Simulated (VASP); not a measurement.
## InSe: gap against volume and shear

Aim: follow the gap and pressure of InSe through compression, expansion and shear. All runs use r2SCAN. Left out of this account: 1 further run (fields: a reference on another mesh). The start is a computed cell from the Materials Project.

Program: VASP 6.6.1. Level of theory: r2SCAN; plane waves and PAW (In_d, Se). Results are calculated unless marked as measured.

Report form: the programs' logs are mostly left out.

**1. Set-up**

The structure is hexagonal, space group P-6m2 (No. 187). The conventional cell has a = 4.047 Å, b = 4.047 Å, c = 18.052 Å, α = 90.00°, β = 90.00°, γ = 120.00°. Nearest to In lie 3 Se at 2.65 Å and 1 In at 2.79 Å. Se has 3 In at 2.65 Å nearest. Nearest to Se lie 3 In at 2.65 Å. Farther neighbours and most contacts between anions are not listed.

Structure file:

```cif
data_structure
_symmetry_space_group_name_H-M 'P-6m2'
_symmetry_Int_Tables_number 187
_cell_length_a 4.0473
_cell_length_b 4.0473
_cell_length_c 18.0521
_cell_angle_alpha 90.000
_cell_angle_beta 90.000
_cell_angle_gamma 120.000
_cell_volume 256.09
loop_
_atom_site_label
_atom_site_type_symbol
_atom_site_symmetry_multiplicity
_atom_site_Wyckoff_symbol
_atom_site_fract_x
_atom_site_fract_y
_atom_site_fract_z
_atom_site_occupancy
In1 In 2 g 0.00000 0.00000 0.57739 1
In2 In 2 h 0.33333 0.66667 0.92261 1
Se1 Se 2 i 0.66667 0.33333 0.85300 1
Se2 Se 2 h 0.33333 0.66667 0.64702 1
```

**2. Bands, cell as listed**

The mesh alone shows little of the dispersion and can miss band extrema, so KPOINTS_OPT adds a path through the symmetry points after the self-consistent cycle. r2SCAN adds the kinetic-energy density, costs more than a GGA and is run with LASPH.

INCAR reads:

```
SYSTEM = InSe
PREC = Accurate
ENCUT = 400
EDIFF = 1E-06
NELM = 100
ISMEAR = -1
SIGMA = 0.05
LREAL = .FALSE.
ALGO = Normal
METAGGA = R2SCAN
LASPH = .TRUE.
NBANDS = 59
LORBIT = 11
LWAVE = .FALSE.
LCHARG = .FALSE.
KPAR = 8
```

POSCAR reads:

```
InSe
1.0
    4.0473293151      0.0000000000      0.0000000000
   -2.0236646576      3.5050900044      0.0000000000
    0.0000000000      0.0000000000     18.0520649100
In Se
4 4
Direct
    0.0000000000      0.0000000000      0.5773936800
    0.0000000000      0.0000000000      0.4226063200
    0.3333333300      0.6666666700      0.9226095100
    0.3333333300      0.6666666700      0.0773904900
    0.6666666700      0.3333333300      0.8530000700
    0.6666666700      0.3333333300      0.1469999300
    0.3333333300      0.6666666700      0.6470157200
    0.3333333300      0.6666666700      0.3529842800
```

KPOINTS reads:

```
Automatic mesh
0
Gamma
7 7 2
0 0 0
```

KPOINTS_OPT reads:

```
Line mode
12
Line-mode
Reciprocal
  0.00000000   0.00000000   0.00000000 GAMMA
  0.50000000   0.00000000   0.00000000 M

  0.50000000   0.00000000   0.00000000 M
  0.33333333   0.33333333   0.00000000 K

  0.33333333   0.33333333   0.00000000 K
  0.00000000   0.00000000   0.00000000 GAMMA

  0.00000000   0.00000000   0.00000000 GAMMA
  0.00000000   0.00000000   0.50000000 A

  0.00000000   0.00000000   0.50000000 A
  0.50000000   0.00000000   0.50000000 L

  0.50000000   0.00000000   0.50000000 L
  0.33333333   0.33333333   0.50000000 H

  0.33333333   0.33333333   0.50000000 H
  0.00000000   0.00000000   0.50000000 A

  0.50000000   0.00000000   0.50000000 L
  0.50000000   0.00000000   0.00000000 M

  0.33333333   0.33333333   0.00000000 K
  0.33333333   0.33333333   0.50000000 H
```

Potentials, in the order of the species: In_d and Se (PBE family, release 64).

The run is started by

```sh
> mpirun -np 8 vasp_std
```

Elapsed: 9.5 min, on 8 MPI ranks of Intel Xeon Platinum 8488C (Sapphire Rapids), shared host; peak memory 4.1 GiB.

Spin-orbit coupling is off here; with elements this heavy it splits and shifts levels by tenths of an eV or more. The PAW data sets were made with PBE, which is usual practice but a small mismatch for other functionals.

Numbers from this step:

- SCF cycles: 14
- electrons: 76
- bands: 59
- irreducible k-points: 16
- symmetry operations: 12
- free energy (TOTEN): -152.9394 eV
- Fermi energy: 3.359 eV
- pressure: -0.1267 GPa
- metallic: no
- least gap on mesh and path: 1.130 eV
- least direct gap on mesh and path: 1.130 eV
- valence top at k: 0, 0, 0
- conduction bottom at k: 0, 0, 0
- least direct gap at k: 0, 0, 0

The electronic bands at the labelled points (eV, zero at the valence-band top; v1 is the highest filled band, c1 the lowest empty one):

```
          point     v4     v3     v2     v1    c1    c2    c3    c4
              Γ  -1.01  -1.01  -0.93   0.00  1.13  1.88  2.71  2.76
0.45 of the way  -1.52  -1.45  -0.68  -0.29  2.50  2.70  2.78  3.03
              M  -1.98  -1.94  -1.48  -1.35  1.98  2.08  2.20  2.30
0.55 of the way  -2.01  -1.79  -1.45  -1.43  2.44  2.49  2.72  2.86
              K  -1.84  -1.82  -1.59  -1.56  2.36  2.36  3.01  3.06
0.45 of the way  -2.14  -1.86  -0.73  -0.61  2.90  2.99  3.02  3.11
              Γ  -1.01  -1.01  -0.93   0.00  1.13  1.88  2.71  2.76
0.45 of the way  -1.01  -1.01  -0.83  -0.15  1.26  1.80  2.72  2.75
              A  -1.02  -1.02  -0.52  -0.51  1.55  1.57  2.74  2.75
0.45 of the way  -1.48  -1.47  -0.46  -0.46  2.55  2.56  2.95  2.95
              L  -1.98  -1.98  -1.42  -1.37  1.93  1.99  2.26  2.39
0.55 of the way  -1.92  -1.89  -1.42  -1.41  2.41  2.47  2.76  2.86
              H  -1.92  -1.83  -1.59  -1.51  2.32  2.37  3.01  3.07
0.55 of the way  -1.84  -1.83  -0.51  -0.51  2.85  2.86  3.25  3.26
              A  -1.02  -1.02  -0.52  -0.51  1.55  1.57  2.74  2.75
      jump to L  -1.98  -1.98  -1.42  -1.37  1.93  1.99  2.26  2.39
0.45 of the way  -2.01  -1.95  -1.45  -1.36  1.93  2.07  2.19  2.37
              M  -1.98  -1.94  -1.48  -1.35  1.98  2.08  2.20  2.30
      jump to K  -1.84  -1.82  -1.59  -1.56  2.36  2.36  3.01  3.06
0.45 of the way  -1.88  -1.82  -1.59  -1.53  2.34  2.36  3.04  3.04
              H  -1.92  -1.83  -1.59  -1.51  2.32  2.37  3.01  3.07
```

Of the projections kept (In, Se), the largest for each band there; the rest of the weight can lie on other orbitals:

```
point       v4       v3       v2       v1       c1       c2       c3       c4
    Γ  Se 0.86  Se 0.86  Se 0.72  Se 0.76  In 0.52  Se 0.57  In 0.72  In 0.70
    M  Se 0.81  Se 0.79  In 0.50  Se 0.51  In 0.52  In 0.64  Se 0.52  In 0.61
    K  Se 0.86  Se 0.86  In 0.65  In 0.63  In 0.54  In 0.54  In 0.63  In 0.62
    Γ  Se 0.86  Se 0.86  Se 0.72  Se 0.76  In 0.52  Se 0.57  In 0.72  In 0.70
    A  Se 0.86  Se 0.86  Se 0.72  Se 0.72  Se 0.54  Se 0.55  In 0.71  In 0.71
    L  Se 0.79  Se 0.79  In 0.50  Se 0.53  In 0.60  In 0.56  In 0.60  In 0.56
```

The gap is 1.13 eV, direct at Γ.

**3. Bands, volume times 1.04**

The cell is expanded evenly, with fractional positions held.

INCAR is that of step 2.

POSCAR: that of step 2 with these lines changed.

```diff
@@ -2,5 +2,5 @@
 1.0
-    4.0473293151      0.0000000000      0.0000000000
-   -2.0236646576      3.5050900044      0.0000000000
-    0.0000000000      0.0000000000     18.0520649100
+    4.1005897560      0.0000000000      0.0000000000
+   -2.0502948780      3.5512148992      0.0000000000
+    0.0000000000      0.0000000000     18.2896193219
 In Se
```

KPOINTS is that of step 2.

KPOINTS_OPT is that of step 2.

The run is started by

```sh
> mpirun -np 8 vasp_std
```

It took 9.9 min on 8 MPI ranks; peak memory 4.1 GiB.

Numbers from this step:

- free energy (TOTEN): -152.8785 eV
- Fermi energy: 2.953 eV
- pressure: -1.806 GPa
- least gap on mesh and path: 1.014 eV
- least direct gap on mesh and path: 1.014 eV

The electronic bands at the labelled points (eV, zero at the valence-band top; v1 is the highest filled band, c1 the lowest empty one):

```
          point     v4     v3     v2     v1    c1    c2    c3    c4
              Γ  -0.98  -0.98  -0.87   0.00  1.01  1.75  2.62  2.67
0.45 of the way  -1.46  -1.39  -0.63  -0.29  2.34  2.53  2.78  3.01
              M  -1.90  -1.86  -1.41  -1.29  1.97  2.00  2.17  2.20
0.55 of the way  -1.91  -1.71  -1.38  -1.37  2.46  2.50  2.57  2.68
              K  -1.75  -1.73  -1.53  -1.49  2.39  2.40  2.83  2.87
0.55 of the way  -1.76  -1.73  -0.63  -0.38  2.68  2.68  3.13  3.28
              Γ  -0.98  -0.98  -0.87   0.00  1.01  1.75  2.62  2.67
0.55 of the way  -0.98  -0.98  -0.74  -0.19  1.19  1.64  2.63  2.67
              A  -0.99  -0.99  -0.49  -0.48  1.43  1.45  2.65  2.66
0.55 of the way  -1.55  -1.54  -0.55  -0.55  2.39  2.40  2.65  2.67
              L  -1.89  -1.89  -1.35  -1.31  1.90  1.96  2.19  2.31
0.55 of the way  -1.83  -1.80  -1.36  -1.35  2.39  2.48  2.61  2.72
              H  -1.82  -1.74  -1.53  -1.45  2.36  2.41  2.84  2.89
0.45 of the way  -2.03  -2.02  -0.63  -0.63  2.76  2.77  3.03  3.05
              A  -0.99  -0.99  -0.49  -0.48  1.43  1.45  2.65  2.66
      jump to L  -1.89  -1.89  -1.35  -1.31  1.90  1.96  2.19  2.31
0.55 of the way  -1.93  -1.87  -1.38  -1.29  1.90  2.06  2.10  2.29
              M  -1.90  -1.86  -1.41  -1.29  1.97  2.00  2.17  2.20
      jump to K  -1.75  -1.73  -1.53  -1.49  2.39  2.40  2.83  2.87
0.45 of the way  -1.78  -1.74  -1.53  -1.47  2.38  2.40  2.86  2.86
              H  -1.82  -1.74  -1.53  -1.45  2.36  2.41  2.84  2.89
```

Of the projections kept (In, Se), the largest for each band there; the rest of the weight can lie on other orbitals:

```
point       v4       v3       v2       v1       c1       c2       c3       c4
    Γ  Se 0.87  Se 0.87  Se 0.74  Se 0.77  In 0.51  Se 0.57  In 0.73  In 0.71
    M  Se 0.81  Se 0.80  Se 0.52  Se 0.52  In 0.64  In 0.52  In 0.61  Se 0.52
    K  Se 0.86  Se 0.86  In 0.63  In 0.62  In 0.54  In 0.54  In 0.62  In 0.61
    Γ  Se 0.87  Se 0.87  Se 0.74  Se 0.77  In 0.51  Se 0.57  In 0.73  In 0.71
    A  Se 0.87  Se 0.87  Se 0.73  Se 0.73  Se 0.55  Se 0.55  In 0.72  In 0.72
    L  Se 0.80  Se 0.80  Se 0.52  Se 0.54  In 0.61  In 0.59  In 0.57  In 0.54
```

Force by atom:

```
atom  x (eV/Å)  y (eV/Å)  z (eV/Å)   size
 In1     0.000     0.000     0.135  0.135
 In2     0.000     0.000    -0.135  0.135
 In3     0.000     0.000    -0.134  0.134
 In4     0.000     0.000     0.134  0.134
 Se5     0.000     0.000     0.249  0.249
 Se6     0.000     0.000    -0.249  0.249
 Se7     0.000     0.000    -0.249  0.249
 Se8     0.000     0.000     0.249  0.249
```

The gap is 1.01 eV, direct at Γ. That is -0.12 eV from the cell as listed. The pressure is -1.81 GPa.

**4. Bands, volume times 1.08**

INCAR is that of step 3.

POSCAR: that of step 3 with these lines changed.

```diff
@@ -2,5 +2,5 @@
 1.0
-    4.1005897560      0.0000000000      0.0000000000
-   -2.0502948780      3.5512148992      0.0000000000
-    0.0000000000      0.0000000000     18.2896193219
+    4.1525014663      0.0000000000      0.0000000000
+   -2.0762507332      3.5961717591      0.0000000000
+    0.0000000000      0.0000000000     18.5211580704
 In Se
```

KPOINTS is that of step 3.

KPOINTS_OPT is that of step 3.

The run is started by

```sh
> mpirun -np 8 vasp_std
```

Run time: 11 min. Hardware: 8 MPI ranks; peak memory 4.1 GiB; 87 min of CPU time.

Numbers from this step:

* free energy (TOTEN): -152.7212 eV
* Fermi energy: 2.581 eV
* pressure: -3.148 GPa
* least gap on mesh and path: 0.9094 eV
* least direct gap on mesh and path: 0.9094 eV

The electronic bands at the labelled points (eV, zero at the valence-band top; v1 is the highest filled band, c1 the lowest empty one):

```
          point     v4     v3     v2     v1    c1    c2    c3    c4
              Γ  -0.95  -0.95  -0.81   0.00  0.91  1.63  2.53  2.60
0.45 of the way  -1.40  -1.34  -0.60  -0.28  2.19  2.36  2.77  2.99
              M  -1.82  -1.78  -1.34  -1.22  1.86  2.01  2.05  2.21
0.55 of the way  -1.82  -1.63  -1.32  -1.31  2.42  2.47  2.50  2.52
              K  -1.67  -1.65  -1.47  -1.44  2.42  2.43  2.66  2.69
0.55 of the way  -1.68  -1.66  -0.59  -0.37  2.50  2.51  3.10  3.24
              Γ  -0.95  -0.95  -0.81   0.00  0.91  1.63  2.53  2.60
0.45 of the way  -0.95  -0.95  -0.72  -0.14  1.04  1.56  2.54  2.59
              A  -0.96  -0.96  -0.46  -0.45  1.32  1.33  2.57  2.58
0.55 of the way  -1.48  -1.48  -0.53  -0.53  2.27  2.28  2.62  2.64
              L  -1.81  -1.81  -1.28  -1.25  1.84  1.90  2.15  2.26
0.45 of the way  -1.76  -1.73  -1.29  -1.27  2.26  2.32  2.49  2.55
              H  -1.74  -1.66  -1.47  -1.39  2.37  2.44  2.67  2.73
0.55 of the way  -1.68  -1.68  -0.47  -0.46  2.49  2.50  3.18  3.19
              A  -0.96  -0.96  -0.46  -0.45  1.32  1.33  2.57  2.58
      jump to L  -1.81  -1.81  -1.28  -1.25  1.84  1.90  2.15  2.26
0.55 of the way  -1.84  -1.79  -1.32  -1.23  1.84  1.98  2.08  2.24
              M  -1.82  -1.78  -1.34  -1.22  1.86  2.01  2.05  2.21
      jump to K  -1.67  -1.65  -1.47  -1.44  2.42  2.43  2.66  2.69
0.45 of the way  -1.70  -1.65  -1.47  -1.41  2.40  2.43  2.68  2.69
              H  -1.74  -1.66  -1.47  -1.39  2.37  2.44  2.67  2.73
```

Of the projections kept (In, Se), the largest for each band there; the rest of the weight can lie on other orbitals:

```
point       v4       v3       v2       v1       c1       c2       c3       c4
    Γ  Se 0.87  Se 0.87  Se 0.75  Se 0.77  In 0.50  Se 0.58  In 0.74  In 0.73
    M  Se 0.81  Se 0.80  Se 0.53  Se 0.54  In 0.63  In 0.52  In 0.60  Se 0.51
    K  Se 0.86  Se 0.87  In 0.62  In 0.60  In 0.54  In 0.53  In 0.61  In 0.60
    Γ  Se 0.87  Se 0.87  Se 0.75  Se 0.77  In 0.50  Se 0.58  In 0.74  In 0.73
    A  Se 0.87  Se 0.87  Se 0.74  Se 0.74  Se 0.56  Se 0.56  In 0.73  In 0.73
    L  Se 0.80  Se 0.80  Se 0.54  Se 0.56  In 0.62  In 0.61  In 0.53  In 0.52
```

Force by atom:

```
atom  x (eV/Å)  y (eV/Å)  z (eV/Å)   size
 In1     0.000     0.000     0.235  0.235
 In2     0.000     0.000    -0.235  0.235
 In3     0.000     0.000    -0.235  0.235
 In4     0.000     0.000     0.235  0.235
 Se5     0.000     0.000     0.501  0.501
 Se6     0.000     0.000    -0.501  0.501
 Se7     0.000     0.000    -0.501  0.501
 Se8     0.000     0.000     0.501  0.501
```

The gap is 0.91 eV, direct at Γ. That is -0.22 eV from the cell as listed. The pressure is -3.15 GPa.

**5. Bands, sheared, principal strains -2.5, -0.2, +2.8 %**

The cell is sheared at fixed volume, which lowers its symmetry.

INCAR is that of step 4.

POSCAR: that of step 4 with these lines changed.

```diff
@@ -2,5 +2,5 @@
 1.0
-    4.1525014663      0.0000000000      0.0000000000
-   -2.0762507332      3.5961717591      0.0000000000
-    0.0000000000      0.0000000000     18.5211580704
+    4.1549990000     -0.0005540000      0.0308560000
+   -2.0779790000      3.4578390000      0.0245530000
+    0.1376250000      0.2059100000     17.8293930000
 In Se
```

KPOINTS is that of step 4.

KPOINTS_OPT reads:

```
Line mode
12
Line-mode
Reciprocal
  0.50000000  -0.50000000   0.00000000 X
  0.00000000   0.00000000   0.00000000 GAMMA

  0.00000000   0.00000000   0.00000000 GAMMA
  0.00000000   0.00000000   0.50000000 Y

  0.50000000  -0.50000000   0.50000000 L
  0.00000000   0.00000000   0.00000000 GAMMA

  0.00000000   0.00000000   0.00000000 GAMMA
 -0.50000000   0.00000000  -0.50000000 Z

  0.00000000  -0.50000000  -0.50000000 N
  0.00000000   0.00000000   0.00000000 GAMMA

  0.00000000   0.00000000   0.00000000 GAMMA
 -0.50000000   0.00000000   0.00000000 M

  0.00000000  -0.50000000   0.00000000 R
  0.00000000   0.00000000   0.00000000 GAMMA
```

The run is started by

```sh
> mpirun -np 8 vasp_std
```

Run time: 12 min. Hardware: 8 MPI ranks; peak memory 6.2 GiB.

The path and its labels are those of the sheared lattice, so a letter need not mean the same point as in the unstrained cell.

Numbers from this step:

```yaml
irreducible_k_points: 50
symmetry_operations: 1
free_energy_toten: -152.8669 eV
fermi_energy: 3.356 eV
pressure: -0.1134 GPa
least_gap_on_mesh_and_path: 0.9912 eV
least_direct_gap_on_mesh_and_path: 0.9912 eV
```

The electronic bands at the labelled points (eV, zero at the valence-band top; v1 is the highest filled band, c1 the lowest empty one):

```
          point     v4     v3     v2     v1    c1    c2    c3    c4
              X  -1.98  -1.93  -1.55  -1.41  1.95  2.09  2.19  2.32
0.45 of the way  -1.68  -1.60  -0.78  -0.54  2.38  2.48  2.65  2.73
              Γ  -1.07  -1.03  -0.97   0.00  0.99  1.74  2.57  2.59
0.55 of the way  -1.07  -1.04  -0.82  -0.22  1.18  1.64  2.57  2.59
              Y  -1.05  -1.05  -0.55  -0.53  1.42  1.44  2.58  2.59
      jump to L  -1.97  -1.96  -1.48  -1.43  1.92  1.97  2.28  2.41
0.55 of the way  -1.54  -1.49  -0.66  -0.38  2.44  2.56  2.78  2.96
              Γ  -1.07  -1.03  -0.97   0.00  0.99  1.74  2.57  2.59
0.45 of the way  -1.53  -1.48  -0.68  -0.36  2.44  2.55  2.80  2.95
              Z  -1.97  -1.96  -1.48  -1.41  1.87  2.00  2.27  2.43
      jump to N  -2.11  -2.06  -1.46  -1.39  1.71  1.81  2.02  2.17
0.55 of the way  -1.72  -1.66  -0.66  -0.34  2.34  2.45  2.66  2.78
              Γ  -1.07  -1.03  -0.97   0.00  0.99  1.74  2.57  2.59
0.45 of the way  -1.55  -1.48  -0.72  -0.35  2.43  2.61  2.72  2.98
              M  -1.99  -1.93  -1.54  -1.40  1.94  2.07  2.21  2.34
      jump to R  -2.16  -1.97  -1.51  -1.39  1.77  1.86  2.00  2.08
0.55 of the way  -1.74  -1.66  -0.69  -0.32  2.33  2.50  2.59  2.79
              Γ  -1.07  -1.03  -0.97   0.00  0.99  1.74  2.57  2.59
```

Of the projections kept (In, Se), the largest for each band there; the rest of the weight can lie on other orbitals:

```
point       v4       v3       v2       v1       c1       c2       c3       c4
    X  Se 0.81  Se 0.79  Se 0.51  Se 0.52  In 0.51  In 0.64  Se 0.52  In 0.61
    Γ  Se 0.86  Se 0.86  Se 0.74  Se 0.77  In 0.53  Se 0.56  In 0.73  In 0.72
    Y  Se 0.86  Se 0.86  Se 0.72  Se 0.72  Se 0.54  Se 0.54  In 0.73  In 0.72
    L  Se 0.79  Se 0.79  Se 0.52  Se 0.54  In 0.59  In 0.55  In 0.60  In 0.56
    Γ  Se 0.86  Se 0.86  Se 0.74  Se 0.77  In 0.53  Se 0.56  In 0.73  In 0.72
    Z  Se 0.79  Se 0.79  Se 0.51  Se 0.55  In 0.58  In 0.55  In 0.59  In 0.56
```

Force by atom:

```
atom  x (eV/Å)  y (eV/Å)  z (eV/Å)   size
 In1     0.077    -0.048     0.205  0.224
 In2    -0.060    -0.317    -0.168  0.363
 In3    -0.061    -0.320    -0.169  0.367
 In4     0.078    -0.048     0.205  0.225
 Se5     0.095     0.372    -0.091  0.394
 Se6    -0.112     0.000     0.054  0.125
 Se7    -0.111    -0.004     0.055  0.124
 Se8     0.095     0.365    -0.091  0.388
```

The gap is 0.99 eV, direct at Γ. That is -0.14 eV from the cell as listed. The pressure is -0.11 GPa, and the symmetry operations fall from 12 to 1.

(Part 1 of 2 ends here.)

[Lines on the potential files, build, host, timing and source positions are cut from VASP's logs without a mark.]

[Logs are printed without paths, hosts, clocks, repeated set-up lines and the standing remarks that a program may print on its own settings, such as how far it seeks lower states.]

[Hosts, paths, dates, database ids (printed as entryN), source tags and the programs' standing remarks are cut or masked in the printed files.]

[A measured line is paired with the nearest computed mode of its activity, which favours agreement.]

[In band tables of VASP the shares of atoms and orbitals are scaled to a sum of 1 inside the atoms' spheres.]
